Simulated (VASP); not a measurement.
Input of a VASP 6.6.1 run:

File INCAR:

```
  PREC = Accurate
  ENCUT = 520
  EDIFF = 1E-6
  ISMEAR = -1
  SIGMA = 0.05
  LREAL = F
  LASPH = T
  NELM = 80
  ALGO = Normal
  ISIF = 2
  LWAVE = F
  LCHARG = F
  GGA = PE
  NBANDS = 16
```

KPOINTS

```
Automatic mesh
0
Gamma
  5 5 5
```

The input POSCAR:

```
ZnSe
1.0
    0.0000000000      2.8338000000      2.8338000000
    2.8338000000      0.0000000000      2.8338000000
    2.8338000000      2.8338000000      0.0000000000
Se Zn
1 1
Direct
    0.7500000000      0.7500000000      0.7500000000
    0.0000000000      0.0000000000      0.0000000000
```

Potentials or basis: VASP PAW PBE potentials, release 64 (Se, Zn).

The run is started by

```sh
$ cat potpaw_PBE.64/Se/POTCAR potpaw_PBE.64/Zn/POTCAR > POTCAR
$ mpirun -np 1 vasp_std > vasp.out
```

**Question.** Predict the band gap on the k mesh.

**Answer.** 1.29 eV, direct.

**Question.** Predict the pressure.

**Answer.** 2.4 GPa.

**Measured values to compare with.**

“Alloy Disordering Effects on the Thermal Conductivity and Energy Gap Temperature Dependence of Cd1−xZnxSe Ternary Crystals Grown by the Bridgman Method”, 2023, pmc:10253836 reports, for a bulk crystal of ZnSe at 300 K: band gap 2.695 ± 0.003 eV (an exciton energy, a little under the gap).

Measured gap of ZnSe: 2.695 eV (an exciton energy, a little under the gap; 300 K; “Alloy Disordering Effects on the Thermal Conductivity and Energy Gap Temperature Dependence of Cd1−xZnxSe Ternary Crystals Grown by the Bridgman Method”, 2023, pmc:10253836). This calculation gives 1.29 eV (-1.41 eV). So large a miss can be the level of theory's own, or it may mean another phase, state or a wrong row. Spin-orbit coupling on Se is left out. The value is that of PBE, without temperature or zero-point motion. Semilocal functionals fall short of measured gaps as a rule.

Cost: the PBE single point behind this (2 atoms in its input) took 6.3 s (wall time) on one MPI rank of Intel Xeon Platinum 8488C (Sapphire Rapids). The host was shared with other jobs, which can slow a run.
